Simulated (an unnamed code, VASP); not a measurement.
# Cross-check of Mg2Si between VASP and the unnamed code

Aim: how closely do two programs agree when they are given the same cell, functional and k mesh? The structure shown is the end of the unnamed-code relaxation below.

Main program and level: unnamed code; plane waves, with VASP 6.6.1 beside it; HSE06.

## Step 1: Set-up

It takes space group Fm-3m (No. 225, cubic). Conventional cell: a = 6.337 Å, b = 6.337 Å, c = 6.337 Å, α = 90.00°, β = 90.00°, γ = 90.00°. Mg has 4 Si at 2.74 Å nearest. Nearest to Si lie 8 Mg at 2.74 Å. Farther neighbours are not listed.

## Step 2: unnamed code: relaxation, HSE06

The unnamed code runs on its default PAW (the set named soft_2) files.

This run makes the geometry at which the two programs are then compared.

input.yaml reads:

```yaml
crystal:
  lattice:
    - [0.0, 3.1630558917, 3.1630558917]
    - [3.1630558917, 0.0, 3.1630558917]
    - [3.1630558917, 3.1630558917, 0.0]
  atoms:
    - { symbol: Mg, position: [0.25, 0.25, 0.25] }
    - { symbol: Mg, position: [0.75, 0.75, 0.75] }
    - { symbol: Si, position: [0.0, 0.0, 0.0] }
kpoints:
  mp_grid: { grid: [6, 6, 6] }
hamiltonian:
  xc: hse06
scf:
  occupations: { method: gaussian, width: 0.01 }
output:
  forces: true
  stress: true
  eigenvalues: true
relax:
  adjacent_minimum: "off"
  f_tol: 0.001
  max_steps: 60
  cell: { stress_tol: 0.01 }
```

Launch:

```console
dft run input.yaml --threads 4 --pin off --max-ram 15360MiB --backend cpu --events-out ev --progress --plain --runs-dir out
```

Numbers of over 12 decimals in the logs are rounded to 6 here.

Output:

```text
Engine: dft, aarch64-unknown-linux-gnu
Pseudopotentials: kind: paw
Pseudopotential: Mg, paw, valence charge 10, recommended cutoff 420 eV (normal), Mg.paw
Pseudopotential: Si, paw, valence charge 4, recommended cutoff 420 eV (normal), Si.paw
Functional definition: HSE06
  parameter a = 0.25
  parameter omega = 0.11/bohr
  exchange = pbe_x - a*pbe_x_sr(omega) + a*exact_x_sr(omega)
  correlation = pbe_c
Crystal: 3 atoms, lattice volume = 63.292 Å³
Basis set: ecut = 420 eV, 1243 PW (Γ), exchange–correlation on 60×60×60 points (8 copies of the dense FFT grid, shifted against one another)
Bands: 16, of which v1, the nominal top of the filled ones, is band 12 counted from 1 (11 counted from 0)
Symmetry: 48 space group operations
Space group: Fm-3m (ITA 225), of the structure as read, at distance tolerance 4.0e-5 Å
k-points: 16 of 216
Non-local potential: Mg, projectors of the file, l = 0: 3, l = 1: 2, l = 2: 1
Non-local potential: Si, projectors of the file, l = 0: 2, l = 1: 2, l = 2: 2
PAW form: soft (Blöchl's): semilocal exchange-correlation on the pseudo side does not see the compensation charge
PAW frozen core: Mg, regenerated for the run's functional, and the local potential with it (the file was generated under x = pbe(κ = 0.804, μ = 0.219515), c = pbe(β = 0.066725))
PAW frozen core: Si, regenerated for the run's functional, and the local potential with it (the file was generated under x = pbe(κ = 0.804, μ = 0.219515), c = pbe(β = 0.066725))
PAW one-centre angular grid: Mg, 110 points (default); XC on 96 Gauss nodes
PAW one-centre angular grid: Si, 110 points (default); XC on 64 Gauss nodes
Initial density: superposition of atomic densities (neutral atoms: chi_scale 0, normalization atom), corrected by the library's trained network
Initial wavefunctions: pseudopotential atomic-orbital guess
Functional: x = pbe(κ = 0.804, μ = 0.219515), c = pbe(β = 0.066725), warm-up for x = pbe(κ = 0.804, μ = 0.219515) + 0.25 (exact − pbe) at short range (hse, ω = 0.207870 Å⁻¹), c = pbe(β = 0.066725); HSE06 as pw.x's `hse` composes it (authors' and Libxc's form: `xc: wpbeh`)
SCF iter   1: F=—  HF=-4483.872093 eV  |F-HF|=—  |Δ(HF+E_count)|=         —  Δρ=4.36e-3  dr2=3.21e-2  ethr=1.77e-3  ⟨swp⟩=9.8  Hψ=1217  notcnv=0
preconditioner: auto → none  [insulator: Δε(μ)=0.104 eV  Ē_g=7.061 eV  σ=0.010 eV  W_gap=1.00  n_scr=14 (ndim 8)  ℏωp=13.2 eV  f_vac=0.012  D(μ)=0.00/eV (n_scr^D=0)]
iter 2 solved again at ethr=2.59e-6 eV; its pass at ethr=1.34e-4 eV (dr2=6.21e-4 eV) is discarded
SCF iter   2: F=—  HF=-4483.862514 eV  |F-HF|=—  |Δ(HF+E_count)|=   9.58e-3  Δρ=9.59e-4  dr2=6.21e-4  ethr=2.59e-6  ⟨swp⟩=3.9  Hψ=1258  notcnv=0  defer=13
SCF iter   3: F=—  HF=-4483.862572 eV  |F-HF|=—  |Δ(HF+E_count)|=   5.80e-5  Δρ=4.64e-4  dr2=1.56e-4  ethr=2.59e-6  ⟨swp⟩=2.5  Hψ=506  notcnv=0  defer=7
SCF iter   4: F=-4483.862612 eV  HF=-4483.862613 eV  |F-HF|=8.13e-7  |Δ(HF+E_count)|=   4.10e-5  Δρ=2.93e-5  dr2=1.20e-6  ethr=6.50e-7  ⟨swp⟩=3.1  Hψ=499  notcnv=0  defer=5
SCF 1 stopped early in 4 iterations: F = -4483.862612 eV  dr2 = 1.20e-6
  greatest PAW one-centre occupation: 1.000 electrons in one spin orbital (limit 2), on the Mg atom at site 1 (counted from 0), in its partial waves of l = 0
Initial density: handed on by an earlier stage of this run
Initial wavefunctions: those handed on with the density
Functional: x = pbe(κ = 0.804, μ = 0.219515) + 0.25 (exact − pbe) at short range (hse, ω = 0.207870 Å⁻¹), c = pbe(β = 0.066725); HSE06 as pw.x's `hse` composes it (authors' and Libxc's form: `xc: wpbeh`)
Exchange kernel: α = 0.2500, screened, ω = 0.2079 Å⁻¹, Wigner–Seitz truncation, v(0) = 1046.8835 eV·Å³, q-mesh 6×6×6, nearest image of the exchange supercell L = 26.84 Å, pair-density grid 18×18×18, without the augmentation charges, whose exchange is taken in its separable form by FFT convolution over the k-point mesh (sized by the pseudopotential files, 25×25×25 at the most), smooth part of the exact exchange by density-matrix convolution
Frozen-core exchange: fock
SCF iter   1: F=—  HF=-4484.991987 eV  |F-HF|=—  |Δ(HF+E_count)|=         —  Δρ=3.70e-3  dr2=4.20e-3  ethr=4.98e-8  ⟨swp⟩=9.1  Hψ=1447  notcnv=0
preconditioner: auto → none  [insulator: Δε(μ)=0.539 eV  Ē_g=8.153 eV  σ=0.010 eV  W_gap=1.00  n_scr=14 (ndim 8)  ℏωp=13.2 eV  f_vac=0.005  D(μ)=0.00/eV (n_scr^D=0)]
SCF iter   2: F=—  HF=-4484.988634 eV  |F-HF|=—  |Δ(HF+E_count)|=   3.35e-3  Δρ=1.16e-3  dr2=8.68e-4  ethr=4.98e-8  ⟨swp⟩=4.0  Hψ=889  notcnv=0
SCF iter   3: F=—  HF=-4484.988343 eV  |F-HF|=—  |Δ(HF+E_count)|=   2.91e-4  Δρ=1.48e-4  dr2=3.63e-4  ethr=4.98e-8  ⟨swp⟩=4.0  Hψ=681  notcnv=0
SCF iter   4: F=—  HF=-4484.991720 eV  |F-HF|=—  |Δ(HF+E_count)|=   3.38e-3  Δρ=3.47e-4  dr2=6.89e-5  ethr=4.98e-8  ⟨swp⟩=4.8  Hψ=941  notcnv=0
[...]
SCF iter   1: F=—  HF=-4484.991871 eV  |F-HF|=—  |Δ(HF+E_count)|=         —  Δρ=1.85e-5  dr2=7.96e-8  ethr=4.62e-8  ⟨swp⟩=3.2  Hψ=556  notcnv=0
preconditioner: auto → none  [insulator: Δε(μ)=0.562 eV  Ē_g=8.134 eV  σ=0.010 eV  W_gap=1.00  n_scr=14 (ndim 8)  ℏωp=13.2 eV  f_vac=0.005  D(μ)=0.00/eV (n_scr^D=0)]
[...]
Exchange kernel: α = 0.2500, screened, ω = 0.2079 Å⁻¹, Wigner–Seitz truncation, v(0) = 1046.8850 eV·Å³, q-mesh 6×6×6, nearest image of the exchange supercell L = 26.89 Å, pair-density grid 18×18×18, without the augmentation charges, whose exchange is taken in its separable form by FFT convolution over the k-point mesh (sized by the pseudopotential files, 25×25×25 at the most), smooth part of the exact exchange by density-matrix convolution
Frozen-core exchange: fock
iter 1 solved again at ethr=1.00e-12 eV; its pass at ethr=1.00e-1 eV (dr2=2.85e-11 eV) is discarded
SCF iter   1: F=—  HF=-4484.991888 eV  |F-HF|=—  |Δ(HF+E_count)|=         —  Δρ=1.77e-6  dr2=2.00e-10  ethr=1.04e-12 (applied; sched 1.00e-12)  ⟨swp⟩=17.6  Hψ=2093  notcnv=9  reapply=6
preconditioner: auto → none  [insulator: Δε(μ)=1.041 eV  Ē_g=8.573 eV  σ=0.010 eV  W_gap=1.00  n_scr=14 (ndim 8)  ℏωp=13.2 eV  f_vac=0.005  D(μ)=0.00/eV (n_scr^D=0)]
SCF iter   2: F=—  HF=-4484.991888 eV  |F-HF|=—  |Δ(HF+E_count)|=   1.08e-9  Δρ=8.64e-7  dr2=5.94e-11  ethr=1.00e-12  ⟨swp⟩=2.0  Hψ=448  notcnv=0
SCF iter   3: F=—  HF=-4484.991888 eV  |F-HF|=—  |Δ(HF+E_count)|=  3.78e-10  Δρ=1.13e-7  dr2=2.86e-12  ethr=1.00e-12  ⟨swp⟩=2.0  Hψ=448  notcnv=0
SCF iter   4: F=-4484.991888 eV  HF=-4484.991888 eV  |F-HF|=6.37e-12  |Δ(HF+E_count)|=  3.64e-11  Δρ=2.20e-8  dr2=9.64e-14  ethr=1.00e-12  ⟨swp⟩=6.9  Hψ=720  notcnv=0
SCF 12 converged in 4 iterations: F = -4484.991888 eV  dr2 = 9.64e-14
hybrid outer 1: dexx = +3.323e-9 eV, tail = 3.27e-9 eV
Exchange kernel: α = 0.2500, screened, ω = 0.2079 Å⁻¹, Wigner–Seitz truncation, v(0) = 1046.8850 eV·Å³, q-mesh 6×6×6, nearest image of the exchange supercell L = 26.89 Å, pair-density grid 18×18×18, without the augmentation charges, whose exchange is taken in its separable form by FFT convolution over the k-point mesh (sized by the pseudopotential files, 25×25×25 at the most), smooth part of the exact exchange by density-matrix convolution
Frozen-core exchange: fock
SCF iter   1: F=—  HF=-4484.991888 eV  |F-HF|=—  |Δ(HF+E_count)|=         —  Δρ=3.55e-8  dr2=1.44e-13  ethr=1.01e-12 (applied; sched 1.00e-12)  ⟨swp⟩=14.0  Hψ=1066  notcnv=1
preconditioner: auto → none  [insulator: Δε(μ)=0.562 eV  Ē_g=8.135 eV  σ=0.010 eV  W_gap=1.00  n_scr=14 (ndim 8)  ℏωp=13.2 eV  f_vac=0.005  D(μ)=0.00/eV (n_scr^D=0)]
SCF iter   2: F=-4484.991888 eV  HF=-4484.991888 eV  |F-HF|=9.09e-13  |Δ(HF+E_count)|=    0.00e0  Δρ=1.11e-8  dr2=1.22e-14  ethr=1.00e-12  ⟨swp⟩=2.0  Hψ=448  notcnv=0
SCF 13 converged in 2 iterations: F = -4484.991888 eV  dr2 = 1.22e-14
  Residual-converged pass: ⟨swp⟩=3.1  Hψ=642  notcnv=0  max |occ|·‖R‖ = 9.3e-9 eV (tolerance 1.0e-8 eV)  dr2=1.37e-14  dr2_onsite=8.67e-15  max |Δocc| = 0.0e0
hybrid outer 2: dexx = +5.684e-14 eV, tail = 4.38e-14 eV, Δε = 2.75e-6 eV (about 2.75e-6 eV left of the loop's levels)
relax step   4: F+E_penalty+E_count = -4484.99188846 eV  Δ(F+E_penalty+E_count) = -1.781e-5 eV  max|allowed force component| = 5.705e-17 eV/Å  Δτ_max = 0.0000 Å  P = -0.000 GPa  Ω = 63.623 Å³  stress off target by 2.20e-4 GPa  SCF on the basis re-selected at this cell (its energy is not comparable with the rows above)  (6 SCF iters)
basis re-selected at this cell: Δ(F+E_penalty+E_count) = -1.781e-5 eV, ΔP = +0.000 GPa vs the last step (what re-selecting the basis moved, of the pressure what is left beyond the Pulay correction that the steps carried, after the strain that the cell walked since its last selection, with what the two solves' SCF thresholds leave and, on support functions, any second-order correction that the steps lacked; it is no m [...]
hybrid SCF converged: 2 outer / 6 inner (+0 warm-up), last move |dexx| = 5.68e-14 eV, tail = 4.38e-14 eV
Stability not checked: this state was not tested for a lower state beside it, because the functional holds exact exchange (a hybrid, or Hartree-Fock), whose exchange loop this test does not read (fock_operator; see scf.lower_state_search)
Free energy (F): -4484.991888 eV
Frozen-core exchange: fock
Harris-Foulkes:  -4484.991888 eV  (|F-HF|=9.09e-13)
Internal energy: -4484.991888 eV  (E = F + TS)
E sigma→0 (E₀):  -4484.991888 eV
Fermi energy:    5.974229 eV
--- Per-component energies (eV) ---
  E_band       = -774.294752
  E_kinetic    = 191.009557
  E_local      = -3394.835019  (includes V_loc(G=0)·N_el)
  E_nonlocal   = 214.983050
  E_hartree    = 1233.088760
  E_xc         = -92.420517
  E_vxc        = -98.595532  (∫ρ·V_xc dr)
  E_exx        = -107.729262  (= α·E_x^exact, valence–valence)
  E_paw        = -1010.414924  (= ΣΔE_a)
  E_vpaw       = 62.424198  (= ΣTr[D̂ρ^β])
  E_aug_tail   = 0.000000  (compensation charges beyond the density's cutoff)
  E_ewald      = -1518.544656
  E_core_change = -0.128879  (= ΣΔE_core)
  E_smearing   = -0.000000  (= −TS)
  E_closure    = 0.000000  (closes the sum)
  Σ components = -4484.991888   (vs F -4484.991888, Δ=-9.09e-13)
--- Forces (eV/Å), atoms counted from 1 ---
  atom   1  Mg    -0.00000000     0.00000000     0.00000000
  atom   2  Mg     0.00000000    -0.00000000    -0.00000000
  atom   3  Si    -0.00000000     0.00000000    -0.00000000
  max |Σ_I F_I| component: 1.85e-17 eV/Å
--- Stress (GPa, compression-positive) ---
       -0.000220       0.000000      -0.000000
        0.000000      -0.000220       0.000000
       -0.000000       0.000000      -0.000220
  P = ⅓ Tr σ = -0.0002 GPa (-0.002 kbar)
--- Band table (eV; the first three rows and the last of 16) ---
  k-point 0: bands = [... 8 lower, -4.5723, 5.6933, 5.6933, 5.6933, 8.2337, 8.8453, 8.8453, 8.8453]
  k-point 1: bands = [... 8 lower, -4.2919, 3.8537, 5.4263, 5.4263, 8.2336, 9.2801, 9.2801, 10.2373]
  k-point 2: bands = [... 8 lower, -3.5426, 1.5316, 5.0546, 5.0546, 7.7354, 9.0970, 9.0970, 11.6226]
  k-point 15: bands = [... 8 lower, -2.2725, 1.1877, 2.3955, 2.9193, 7.8934, 8.4130, 11.5046, 11.7002]
--- Relaxed structure (3 steps of the walk, 3 accepted, 1 SCFs on fresh bases) ---
  F+E_penalty+E_count = -4484.99188846 eV   max|allowed force component| = 5.705e-17 eV/Å   (the final SCF, on the basis selected at the relaxed cell)
  cell:  # Å, volume = 63.6230 Å³
    - [0, 3.168556, 3.168556]
    - [3.168556, 0, 3.168556]
    - [3.168556, 3.168556, 0]
  atoms:
    - { symbol: Mg, position: [0.25, 0.25, 0.25] }
    - { symbol: Mg, position: [0.75, 0.75, 0.75] }
    - { symbol: Si, position: [0, 0, 0] }
```

Run time: 59 s. Hardware: 4 threads of Arm Neoverse N1, shared host; peak memory 1.4 GiB.

(Continued in part 2 of 2.)

[Lines on the potential files, build, host, timing and source positions are cut from VASP's logs without a mark.]

[Logs are printed without paths, hosts, clocks, repeated set-up lines and the standing remarks that a program may print on its own settings, such as how far it seeks lower states.]

[Hosts, paths, dates, database ids (printed as entryN), source tags and the programs' standing remarks are cut or masked in the printed files.]

[VASP runs that did not converge can be left out without a line of their own.]
